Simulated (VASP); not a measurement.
# Gap, carriers and strain in SnBr2, part 2 of 3

Aim: the gap of SnBr2, the masses at its band edges and their response to strain. The start is a computed cell from the Materials Project.

VASP 6.6.1, plane waves and PAW; the level of theory is named at each step.

So far, least gap on mesh and path (eV): step 3 (bands on a dense mesh, PBEsol) 1.75; step 5 (bands with spin-orbit coupling, PBEsol, spin-orbit coupling) 1.70.

## 8. Bands on the mesh of the strain series

The unstrained gap is taken on the mesh of the strained cells, so that mesh errors cancel.

File INCAR:

```
SYSTEM = SnBr2
PREC = Accurate
ENCUT = 400
EDIFF = 1E-06
NELM = 100
ISMEAR = 0
SIGMA = 0.02
LREAL = .FALSE.
ALGO = Normal
GGA = PS
NBANDS = 27
LORBIT = 11
LWAVE = .FALSE.
LCHARG = .FALSE.
KPAR = 4
ISIF = 2
```

File POSCAR:

```
SnBr2
1.0
    4.3298098040      0.0000000000      0.0000000000
   -2.1649049020      3.7497252830      0.0000000000
    0.0000000000      0.0000000000      6.5599050000
Sn Br
1 2
Direct
    0.0000000000      0.0000000000      0.5000000000
    0.6666666670      0.3333333330      0.2505099440
    0.3333333330      0.6666666670      0.7494900560
```

File KPOINTS:

```
Automatic mesh
0
Gamma
8 8 4
0 0 0
```

File KPOINTS_OPT:

```
Line mode
16
Line-mode
Reciprocal
  0.00000000   0.00000000   0.00000000 GAMMA
  0.50000000   0.00000000   0.00000000 M

  0.50000000   0.00000000   0.00000000 M
  0.33333333   0.33333333   0.00000000 K

  0.33333333   0.33333333   0.00000000 K
  0.00000000   0.00000000   0.00000000 GAMMA

  0.00000000   0.00000000   0.00000000 GAMMA
  0.00000000   0.00000000   0.50000000 A

  0.00000000   0.00000000   0.50000000 A
  0.50000000   0.00000000   0.50000000 L

  0.50000000   0.00000000   0.50000000 L
  0.33333333   0.33333333   0.50000000 H

  0.33333333   0.33333333   0.50000000 H
  0.00000000   0.00000000   0.50000000 A

  0.50000000   0.00000000   0.50000000 L
  0.50000000   0.00000000   0.00000000 M

  0.33333333   0.33333333   0.00000000 K
  0.33333333   0.33333333   0.50000000 H
```

Potentials, in the order of the species: Sn_d and Br (PBE family, release 64).

Run with:

```bash
> mpirun -np 4 vasp_std
```

It took 22 s on 4 MPI ranks of Intel Xeon 6975P-C (Granite Rapids), shared host; peak memory 0.97 GiB.

This step gave:

```
SCF cycles                        : 12
bands                             : 27
irreducible k-points              : 35
free energy (TOTEN)               : -10.15 eV
Fermi energy                      : 1.304 eV
pressure                          : -0.3168 GPa
least gap on mesh and path        : 1.752 eV
least direct gap on mesh and path : 2.056 eV
valence top at k                  : 0.3333, 0.3333, 0.5
```

Electronic bands along the path, in eV, zero at the valence-band top; v1 is the highest filled band, c1 the lowest empty one:

```csv
point,v4,v3,v2,v1,c1,c2,c3,c4
Γ,-1.83,-1.83,-1.40,-1.18,1.98,3.47,3.47,6.62
0.47 of the way,-2.46,-1.63,-1.50,-0.29,2.58,3.46,3.81,6.47
M,-2.82,-1.90,-1.67,-0.50,2.71,4.02,4.67,5.58
0.47 of the way,-2.80,-1.98,-1.93,-0.39,3.27,4.08,4.60,5.92
K,-2.95,-2.10,-2.10,-0.34,4.14,4.14,4.41,6.69
0.53 of the way,-2.08,-2.03,-1.50,-0.22,3.08,3.17,3.99,6.56
Γ,-1.83,-1.83,-1.40,-1.18,1.98,3.47,3.47,6.62
0.47 of the way,-1.92,-1.77,-1.77,-0.65,1.88,3.42,3.42,6.90
A,-1.95,-1.73,-1.73,-0.30,1.75,3.35,3.35,7.48
0.47 of the way,-2.18,-2.02,-1.76,-0.35,2.70,3.79,3.84,6.56
L,-2.39,-1.87,-1.81,-0.65,2.93,4.17,4.27,6.19
0.47 of the way,-2.75,-1.73,-1.63,-0.32,3.23,3.91,4.21,6.65
H,-3.18,-1.59,-1.59,0.00,3.55,3.55,4.29,7.72
0.53 of the way,-2.27,-1.86,-1.80,-0.27,2.94,3.63,4.04,6.60
A,-1.95,-1.73,-1.73,-0.30,1.75,3.35,3.35,7.48
jump to L,-2.39,-1.87,-1.81,-0.65,2.93,4.17,4.27,6.19
0.53 of the way,-2.67,-1.76,-1.76,-0.62,2.82,4.13,4.43,5.84
M,-2.82,-1.90,-1.67,-0.50,2.71,4.02,4.67,5.58
jump to K,-2.95,-2.10,-2.10,-0.34,4.14,4.14,4.41,6.69
0.53 of the way,-3.08,-1.80,-1.80,-0.15,3.81,3.81,4.35,7.06
H,-3.18,-1.59,-1.59,0.00,3.55,3.55,4.29,7.72
```

Of the projections kept (Sn, Br), the largest for each band there; the rest of the weight can lie on other orbitals:

```csv
point,v4,v3,v2,v1,c1,c2,c3,c4
Γ,Br 0.97,Br 0.97,Br 0.95,Br 0.68,Sn 0.78,Sn 0.80,Sn 0.80,Br 0.55
M,Br 0.87,Br 0.96,Br 0.97,Br 0.67,Sn 0.66,Sn 0.68,Sn 0.53,Br 0.63
K,Br 0.81,Br 0.98,Br 0.98,Br 0.68,Sn 0.52,Sn 0.52,Sn 0.61,Br 0.77
Γ,Br 0.97,Br 0.97,Br 0.95,Br 0.68,Sn 0.78,Sn 0.80,Sn 0.80,Br 0.55
A,Br 0.91,Br 0.97,Br 0.97,Br 0.72,Sn 0.81,Sn 0.82,Sn 0.82,Br 0.61
L,Br 0.85,Br 0.97,Br 0.95,Br 0.67,Sn 0.54,Sn 0.64,Sn 0.65,Br 0.58
```

The value for the least gap on mesh and path stays at 1.75 eV, as in step 3 (changed since: k-mesh 8×8×4 and points per path segment 16).

## 9. Strained cell, atoms relaxed, strain hydrostatic -0.5 %

Strain can move atoms inside the cell where symmetry leaves them free, so a relaxation comes before the gap is read.

Edit INCAR of step 8 so:

```diff
@@ -10,3 +10,3 @@
 GGA = PS
-NBANDS = 27
+NBANDS = 20
 LORBIT = 11
@@ -15,2 +15,5 @@
 KPAR = 4
+IBRION = 2
+NSW = 30
 ISIF = 2
+EDIFFG = -0.003
```

File POSCAR:

```
SnBr2
1.0
    4.3081607550      0.0000000000      0.0000000000
   -2.1540803775      3.7309766566      0.0000000000
    0.0000000000      0.0000000000      6.5271054750
Sn Br
1 2
Direct
    0.0000000000      0.0000000000      0.5000000000
    0.6666666670      0.3333333330      0.2505099440
    0.3333333330      0.6666666670      0.7494900560
```

KPOINTS is that of step 8.

Run with:

```bash
> mpirun -np 4 vasp_std
```

It took 13 s on 4 MPI ranks; peak memory 0.85 GiB.

Relaxation path:

```csv
step,energy less that of the first step (eV),largest force (eV/Å)
1,0.0000,0.0804
2,-0.0006,0.0656
3,-0.0015,0.0200
4,-0.0016,0.0001
```

The atoms that moved most (Å):

```csv
atom,dx,dy,dz,length
Br3,0.000,0.000,0.021,0.021
Br2,0.000,0.000,-0.021,0.021
```

Final coordinates:

```xyz
3
Lattice="4.3082 0.0000 0.0000 -2.1541 3.7310 0.0000 0.0000 0.0000 6.5271" Properties=species:S:1:pos:R:3 pbc="T T T"
Sn    0.0000    0.0000    3.2636
Br    2.1541    1.2437    1.6145
Br    0.0000    2.4873    4.9126
```

Numbers from this step:

```yaml
scf_cycles: 28
bands: 20
fermi_energy: 1.468 eV
pressure: -0.1894 GPa
valence_top_at_k: 0.375, 0.25, 0.5
gap_on_the_k_mesh: 1.836 eV
least_direct_gap_on_the_k_mesh: 2.015 eV
```

The relaxation ends 0.5 meV an atom lower, with a largest force of 8.4e-5 eV/Å.

## 10. Bands of the strained cell, strain hydrostatic -0.5 %

The gap is read at the strained, relaxed geometry.

Edit INCAR of step 9 so:

```diff
@@ -10,3 +10,3 @@
 GGA = PS
-NBANDS = 20
+NBANDS = 27
 LORBIT = 11
@@ -15,5 +15,2 @@
 KPAR = 4
-IBRION = 2
-NSW = 30
 ISIF = 2
-EDIFFG = -0.003
```

File POSCAR:

```
SnBr2
1.0
    4.3081607550      0.0000000000      0.0000000000
   -2.1540803775      3.7309766566      0.0000000000
    0.0000000000      0.0000000000      6.5271054750
Sn Br
1 2
Direct
    0.0000000000      0.0000000000      0.5000000000
    0.6666666670      0.3333333330      0.2473518238
    0.3333333330      0.6666666670      0.7526481762
```

KPOINTS is that of step 9.

KPOINTS_OPT is that of step 8.

Run with:

```bash
> mpirun -np 4 vasp_std
```

The job ended after 23 s (4 MPI ranks; peak memory 0.95 GiB; 89 s of CPU time).

Numbers from this step:

```yaml
scf_cycles: 12
bands: 27
fermi_energy: 1.443 eV
pressure: -0.1851 GPa
least_gap_on_mesh_and_path: 1.761 eV
least_direct_gap_on_mesh_and_path: 2.015 eV
valence_top_at_k: 0.3333, 0.3333, 0.5
```

The electronic bands at the labelled points (eV, zero at the valence-band top; v1 is the highest filled band, c1 the lowest empty one):

```csv
point,v4,v3,v2,v1,c1,c2,c3,c4
Γ,-1.83,-1.83,-1.43,-1.19,2.01,3.49,3.49,6.69
0.53 of the way,-2.55,-1.64,-1.57,-0.27,2.60,3.68,3.86,6.23
M,-2.86,-1.96,-1.68,-0.49,2.69,4.00,4.66,5.51
0.47 of the way,-2.85,-2.01,-1.99,-0.40,3.26,4.07,4.59,5.87
K,-2.98,-2.16,-2.16,-0.38,4.11,4.11,4.45,6.70
0.53 of the way,-2.10,-2.05,-1.52,-0.22,3.06,3.20,3.99,6.55
Γ,-1.83,-1.83,-1.43,-1.19,2.01,3.49,3.49,6.69
0.47 of the way,-1.93,-1.77,-1.77,-0.63,1.90,3.44,3.44,6.96
A,-1.96,-1.73,-1.73,-0.25,1.76,3.37,3.37,7.40
0.53 of the way,-2.26,-2.02,-1.80,-0.40,2.81,3.93,3.94,6.44
L,-2.42,-1.90,-1.84,-0.67,2.93,4.13,4.27,6.15
0.47 of the way,-2.79,-1.75,-1.65,-0.33,3.21,3.88,4.19,6.63
H,-3.24,-1.60,-1.60,0.00,3.50,3.50,4.30,7.70
0.53 of the way,-2.31,-1.90,-1.82,-0.27,2.96,3.63,4.05,6.60
A,-1.96,-1.73,-1.73,-0.25,1.76,3.37,3.37,7.40
jump to L,-2.42,-1.90,-1.84,-0.67,2.93,4.13,4.27,6.15
0.53 of the way,-2.73,-1.80,-1.77,-0.64,2.82,4.12,4.40,5.79
M,-2.86,-1.96,-1.68,-0.49,2.69,4.00,4.66,5.51
jump to K,-2.98,-2.16,-2.16,-0.38,4.11,4.11,4.45,6.70
0.47 of the way,-3.10,-1.90,-1.90,-0.21,3.83,3.83,4.38,6.99
H,-3.24,-1.60,-1.60,0.00,3.50,3.50,4.30,7.70
```

Of the projections kept (Sn, Br), the largest for each band there; the rest of the weight can lie on other orbitals:

```csv
point,v4,v3,v2,v1,c1,c2,c3,c4
Γ,Br 0.97,Br 0.97,Br 0.95,Br 0.67,Sn 0.77,Sn 0.81,Sn 0.81,Br 0.55
M,Br 0.84,Br 0.96,Br 0.97,Br 0.67,Sn 0.66,Sn 0.69,Sn 0.53,Br 0.62
K,Br 0.81,Br 0.97,Br 0.97,Br 0.67,Sn 0.52,Sn 0.52,Sn 0.61,Br 0.78
Γ,Br 0.97,Br 0.97,Br 0.95,Br 0.67,Sn 0.77,Sn 0.81,Sn 0.81,Br 0.55
A,Br 0.91,Br 0.97,Br 0.97,Br 0.72,Sn 0.81,Sn 0.82,Sn 0.82,Br 0.62
L,Br 0.85,Br 0.97,Br 0.95,Br 0.67,Sn 0.53,Sn 0.64,Sn 0.65,Br 0.58
```

For the least gap on mesh and path, step 8 gave 1.75 eV; this run, with strain hydrostatic -0.5 %, gives 1.76 eV.

## 11. Strained cell, atoms relaxed, strain hydrostatic 0.5 %

Edit INCAR of step 10 so:

```diff
@@ -10,3 +10,3 @@
 GGA = PS
-NBANDS = 27
+NBANDS = 20
 LORBIT = 11
@@ -15,2 +15,5 @@
 KPAR = 4
+IBRION = 2
+NSW = 30
 ISIF = 2
+EDIFFG = -0.003
```

File POSCAR:

```
SnBr2
1.0
    4.3514588530      0.0000000000      0.0000000000
   -2.1757294265      3.7684739094      0.0000000000
    0.0000000000      0.0000000000      6.5927045250
Sn Br
1 2
Direct
    0.0000000000      0.0000000000      0.5000000000
    0.6666666670      0.3333333330      0.2505099440
    0.3333333330      0.6666666670      0.7494900560
```

KPOINTS is that of step 10.

Run with:

```bash
> mpirun -np 4 vasp_std
```

Elapsed: 17 s, on 4 MPI ranks; peak memory 0.87 GiB; 64 s of CPU time.

The steps of the relaxation:

```csv
step,energy less that of the first step (eV),largest force (eV/Å)
1,0.0000,0.0771
2,-0.0005,0.0636
3,-0.0015,0.0229
4,-0.0006,0.0600
5,-0.0016,0.0011
```

The atoms that moved most (Å):

```csv
atom,dx,dy,dz,length
Br2,0.000,0.000,0.021,0.021
Br3,0.000,0.000,-0.021,0.021
```

The relaxed structure:

```cif
data_structure
_symmetry_space_group_name_H-M 'P 1'
_symmetry_Int_Tables_number 1
_cell_length_a 4.3515
_cell_length_b 4.3515
_cell_length_c 6.5927
_cell_angle_alpha 90.000
_cell_angle_beta 90.000
_cell_angle_gamma 120.000
_cell_volume 108.11
loop_
_atom_site_label
_atom_site_type_symbol
_atom_site_fract_x
_atom_site_fract_y
_atom_site_fract_z
_atom_site_occupancy
Sn1 Sn 0.00000 0.00000 0.50000 1
Br2 Br 0.66667 0.33333 0.25370 1
Br3 Br 0.33333 0.66667 0.74630 1
```

The relaxation ends 0.5 meV an atom lower, with a largest force of 0.0011 eV/Å.

## 12. Bands of the strained cell, strain hydrostatic 0.5 %

Edit INCAR of step 11 so:

```diff
@@ -10,3 +10,3 @@
 GGA = PS
-NBANDS = 20
+NBANDS = 27
 LORBIT = 11
@@ -15,5 +15,2 @@
 KPAR = 4
-IBRION = 2
-NSW = 30
 ISIF = 2
-EDIFFG = -0.003
```

File POSCAR:

```
SnBr2
1.0
    4.3514588530      0.0000000000      0.0000000000
   -2.1757294265      3.7684739094      0.0000000000
    0.0000000000      0.0000000000      6.5927045250
Sn Br
1 2
Direct
    0.0000000000      0.0000000000      0.5000000000
    0.6666666670      0.3333333330      0.2537018498
    0.3333333330      0.6666666670      0.7462981502
```

KPOINTS is that of step 11.

KPOINTS_OPT is that of step 10.

Run with:

```bash
> mpirun -np 4 vasp_std
```

The job ended after 23 s (4 MPI ranks; peak memory 0.97 GiB; 88 s of CPU time).

The run ends at a pressure of -0.43 GPa.

## 13. Strained cell, atoms relaxed, strain along x -0.5 %

Edit INCAR of step 12 so:

```diff
@@ -10,3 +10,3 @@
 GGA = PS
-NBANDS = 27
+NBANDS = 20
 LORBIT = 11
@@ -15,2 +15,5 @@
 KPAR = 4
+IBRION = 2
+NSW = 30
 ISIF = 2
+EDIFFG = -0.003
```

File POSCAR:

```
SnBr2
1.0
    4.3081607550      0.0000000000      0.0000000000
   -2.1540803775      3.7497252830      0.0000000000
    0.0000000000      0.0000000000      6.5599050000
Sn Br
1 2
Direct
    0.0000000000      0.0000000000      0.5000000000
    0.6666666670      0.3333333330      0.2505099440
    0.3333333330      0.6666666670      0.7494900560
```

KPOINTS is that of step 12.

Run with:

```bash
> mpirun -np 4 vasp_std
```

The job ended after 33 s (4 MPI ranks; peak memory 1.1 GiB; 2.1 min of CPU time).

The run keeps the 4 symmetry operations of its start, so it cannot find a distortion of lower symmetry.

Relaxation path:

```csv
step,energy less that of the first step (eV),largest force (eV/Å)
1,0.0000,0.0275
2,-0.0001,0.0226
3,-0.0002,0.0087
4,-0.0001,0.0213
5,-0.0002,0.0032
6,-0.0002,0.0032
7,-0.0002,0.0018
```

The relaxed structure:

```xyz
3
Lattice="4.3082 0.0000 0.0000 -2.1541 3.7497 0.0000 0.0000 0.0000 6.5599" Properties=species:S:1:pos:R:3 pbc="T T T"
Sn    0.0000    0.0000    3.2800
Br    2.1541    1.2534    1.6367
Br    0.0000    2.4963    4.9232
```

From the first step to the last the energy fell by 0.000 eV, and the largest move was 0.007 Å (Br3 and 1 other atom alike).

## 14. Bands of the strained cell, strain along x -0.5 %

Edit INCAR of step 13 so:

```diff
@@ -10,3 +10,3 @@
 GGA = PS
-NBANDS = 20
+NBANDS = 27
 LORBIT = 11
@@ -15,5 +15,2 @@
 KPAR = 4
-IBRION = 2
-NSW = 30
 ISIF = 2
-EDIFFG = -0.003
```

File POSCAR:

```
SnBr2
1.0
    4.3081607550      0.0000000000      0.0000000000
   -2.1540803775      3.7497252830      0.0000000000
    0.0000000000      0.0000000000      6.5599050000
Sn Br
1 2
Direct
    0.0000000000      0.0000000000      0.5000000000
    0.6671334489      0.3342668968      0.2494993101
    0.3328665511      0.6657331032      0.7505006899
```

KPOINTS is that of step 13.

File KPOINTS_OPT:

```
Line mode
16
Line-mode
Reciprocal
  0.00000000   0.00000000   0.00000000 GAMMA
 -0.66500417   0.33250208   0.00000000 X

 -0.66500417   0.33250208   0.00000000 X
 -0.50000000   0.00000000   0.00000000 S

 -0.50000000   0.00000000   0.00000000 S
 -0.50000000   0.00000000   0.50000000 R

 -0.50000000   0.00000000   0.50000000 R
 -0.66500417   0.33250208   0.50000000 A

 -0.66500417   0.33250208   0.50000000 A
  0.00000000   0.00000000   0.50000000 Z

  0.00000000   0.00000000   0.50000000 Z
  0.00000000   0.00000000   0.00000000 GAMMA

  0.00000000   0.00000000   0.00000000 GAMMA
  0.00000000  -0.50000000   0.00000000 Y

  0.00000000  -0.50000000   0.00000000 Y
 -0.33499583  -0.33250208   0.00000000 X1

 -0.33499583  -0.33250208   0.00000000 X1
 -0.33499583  -0.33250208   0.50000000 A1

 -0.33499583  -0.33250208   0.50000000 A1
  0.00000000  -0.50000000   0.50000000 T

  0.00000000  -0.50000000   0.50000000 T
  0.00000000  -0.50000000   0.00000000 Y

  0.00000000   0.00000000   0.50000000 Z
  0.00000000  -0.50000000   0.50000000 T
```

Run with:

```bash
> mpirun -np 4 vasp_std
```

Elapsed: 34 s, on 4 MPI ranks; peak memory 1.3 GiB; 2.2 min of CPU time.

The run ends at a pressure of -0.26 GPa, with forces up to 0.0026 eV/Å.

## 15. Strained cell, atoms relaxed, strain along x 0.5 %

Edit INCAR of step 14 so:

```diff
@@ -10,3 +10,3 @@
 GGA = PS
-NBANDS = 27
+NBANDS = 20
 LORBIT = 11
@@ -15,2 +15,5 @@
 KPAR = 4
+IBRION = 2
+NSW = 30
 ISIF = 2
+EDIFFG = -0.003
```

File POSCAR:

```
SnBr2
1.0
    4.3514588530      0.0000000000      0.0000000000
   -2.1757294265      3.7497252830      0.0000000000
    0.0000000000      0.0000000000      6.5599050000
Sn Br
1 2
Direct
    0.0000000000      0.0000000000      0.5000000000
    0.6666666670      0.3333333330      0.2505099440
    0.3333333330      0.6666666670      0.7494900560
```

KPOINTS is that of step 14.

Run with:

```bash
> mpirun -np 4 vasp_std
```

It took 32 s on 4 MPI ranks; peak memory 1.1 GiB; 2.1 min of CPU time.

The steps of the relaxation:

```csv
step,energy less that of the first step (eV),largest force (eV/Å)
1,0.0000,0.0269
2,-0.0001,0.0220
3,-0.0002,0.0088
4,-0.0001,0.0199
5,-0.0002,0.0034
6,-0.0002,0.0033
7,-0.0002,0.0024
```

The relaxed structure:

```cif
data_structure
_symmetry_space_group_name_H-M 'P 1'
_symmetry_Int_Tables_number 1
_cell_length_a 4.3515
_cell_length_b 4.3352
_cell_length_c 6.5599
_cell_angle_alpha 90.000
_cell_angle_beta 90.000
_cell_angle_gamma 120.124
_cell_volume 107.04
loop_
_atom_site_label
_atom_site_type_symbol
_atom_site_fract_x
_atom_site_fract_y
_atom_site_fract_z
_atom_site_occupancy
Sn1 Sn 0.00000 0.00000 0.50000 1
Br2 Br 0.66621 0.33242 0.25153 1
Br3 Br 0.33379 0.66758 0.74847 1
```

First to last step the energy falls by 0.000 eV; the largest move, 0.007 Å, is that of Br3 and 1 other atom alike.

## 16. Bands of the strained cell, strain along x 0.5 %

Edit INCAR of step 15 so:

```diff
@@ -10,3 +10,3 @@
 GGA = PS
-NBANDS = 20
+NBANDS = 27
 LORBIT = 11
@@ -15,5 +15,2 @@
 KPAR = 4
-IBRION = 2
-NSW = 30
 ISIF = 2
-EDIFFG = -0.003
```

File POSCAR:

```
SnBr2
1.0
    4.3514588530      0.0000000000      0.0000000000
   -2.1757294265      3.7497252830      0.0000000000
    0.0000000000      0.0000000000      6.5599050000
Sn Br
1 2
Direct
    0.0000000000      0.0000000000      0.5000000000
    0.6662105669      0.3324211329      0.2515268389
    0.3337894331      0.6675788671      0.7484731611
```

KPOINTS is that of step 15.

File KPOINTS_OPT:

```
Line mode
16
Line-mode
Reciprocal
  0.00000000   0.00000000   0.00000000 GAMMA
  0.66833750  -0.33416875   0.00000000 X

  0.66833750  -0.33416875   0.00000000 X
  0.50000000   0.00000000   0.00000000 S

  0.50000000   0.00000000   0.00000000 S
  0.50000000   0.00000000   0.50000000 R

  0.50000000   0.00000000   0.50000000 R
  0.66833750  -0.33416875   0.50000000 A

  0.66833750  -0.33416875   0.50000000 A
  0.00000000   0.00000000   0.50000000 Z

  0.00000000   0.00000000   0.50000000 Z
  0.00000000   0.00000000   0.00000000 GAMMA

  0.00000000   0.00000000   0.00000000 GAMMA
  0.00000000   0.50000000   0.00000000 Y

  0.00000000   0.50000000   0.00000000 Y
  0.33166250   0.33416875   0.00000000 X1

  0.33166250   0.33416875   0.00000000 X1
  0.33166250   0.33416875   0.50000000 A1

  0.33166250   0.33416875   0.50000000 A1
  0.00000000   0.50000000   0.50000000 T

  0.00000000   0.50000000   0.50000000 T
  0.00000000   0.50000000   0.00000000 Y

  0.00000000   0.00000000   0.50000000 Z
  0.00000000   0.50000000   0.50000000 T
```

Run with:

```bash
> mpirun -np 4 vasp_std
```

It took 34 s on 4 MPI ranks; peak memory 1.3 GiB.

The electronic bands at the labelled points (eV, zero at the valence-band top; v1 is the highest filled band, c1 the lowest empty one):

```csv
point,v4,v3,v2,v1,c1,c2,c3,c4
Γ,-1.83,-1.82,-1.39,-1.19,1.96,3.45,3.47,6.59
0.53 of the way,-2.19,-2.09,-1.53,-0.22,3.22,3.34,4.09,6.51
X,-2.93,-2.09,-2.08,-0.34,4.14,4.15,4.40,6.67
0.47 of the way,-2.79,-2.03,-1.92,-0.36,3.42,4.11,4.57,6.03
S,-2.80,-1.87,-1.67,-0.49,2.72,4.04,4.68,5.60
0.47 of the way,-2.65,-1.75,-1.74,-0.61,2.83,4.14,4.45,5.86
R,-2.37,-1.86,-1.80,-0.64,2.94,4.19,4.28,6.20
0.47 of the way,-2.73,-1.72,-1.62,-0.31,3.25,3.92,4.22,6.66
A,-3.17,-1.58,-1.58,0.00,3.57,3.58,4.28,7.72
0.47 of the way,-2.39,-1.79,-1.78,-0.26,3.09,3.69,4.12,6.62
Z,-1.95,-1.74,-1.73,-0.33,1.74,3.33,3.35,7.50
0.47 of the way,-1.92,-1.77,-1.76,-0.59,1.85,3.38,3.40,6.96
Γ,-1.83,-1.82,-1.39,-1.19,1.96,3.45,3.47,6.59
0.53 of the way,-2.56,-1.64,-1.53,-0.29,2.58,3.69,3.85,6.29
Y,-2.78,-1.88,-1.68,-0.52,2.69,4.02,4.68,5.60
0.53 of the way,-2.77,-2.03,-1.93,-0.38,3.38,4.10,4.58,6.02
X1,-2.93,-2.09,-2.08,-0.34,4.14,4.15,4.40,6.67
0.47 of the way,-3.04,-1.84,-1.84,-0.18,3.87,3.89,4.34,6.96
A1,-3.17,-1.58,-1.58,0.00,3.57,3.58,4.28,7.72
0.47 of the way,-2.80,-1.70,-1.60,-0.26,3.29,3.85,4.22,6.78
T,-2.36,-1.88,-1.80,-0.65,2.91,4.19,4.26,6.21
0.53 of the way,-2.64,-1.76,-1.75,-0.63,2.80,4.13,4.45,5.87
Y,-2.78,-1.88,-1.68,-0.52,2.69,4.02,4.68,5.60
jump to Z,-1.95,-1.74,-1.73,-0.33,1.74,3.33,3.35,7.50
0.53 of the way,-2.21,-1.96,-1.79,-0.41,2.76,3.92,3.94,6.48
T,-2.36,-1.88,-1.80,-0.65,2.91,4.19,4.26,6.21
```

Of the projections kept (Sn, Br), the largest for each band there; the rest of the weight can lie on other orbitals:

```csv
point,v4,v3,v2,v1,c1,c2,c3,c4
Γ,Br 0.97,Br 0.97,Br 0.95,Br 0.68,Sn 0.78,Sn 0.80,Sn 0.80,Br 0.55
X,Br 0.81,Br 0.98,Br 0.98,Br 0.68,Sn 0.53,Sn 0.53,Sn 0.61,Br 0.77
S,Br 0.87,Br 0.96,Br 0.97,Br 0.67,Sn 0.66,Sn 0.68,Sn 0.53,Br 0.63
R,Br 0.85,Br 0.97,Br 0.95,Br 0.68,Sn 0.55,Sn 0.64,Sn 0.65,Br 0.59
A,Br 0.82,Br 0.98,Br 0.98,Br 0.70,Sn 0.60,Sn 0.61,Sn 0.63,Br 0.82
Z,Br 0.91,Br 0.97,Br 0.97,Br 0.72,Sn 0.82,Sn 0.82,Sn 0.82,Br 0.60
```

For the least gap on mesh and path, step 8 gave 1.75 eV; this run, with strain along x 0.5 %, gives 1.74 eV.

(Part 2 of 3 ends here.)

[Lines on the potential files, build, host, timing and source positions are cut from VASP's logs without a mark.]

[Logs are printed without paths, hosts, clocks, repeated set-up lines and the standing remarks that a program may print on its own settings, such as how far it seeks lower states.]

[Hosts, paths, dates, database ids (printed as entryN), source tags and the programs' standing remarks are cut or masked in the printed files.]

[In band tables of VASP the shares of atoms and orbitals are scaled to a sum of 1 inside the atoms' spheres.]
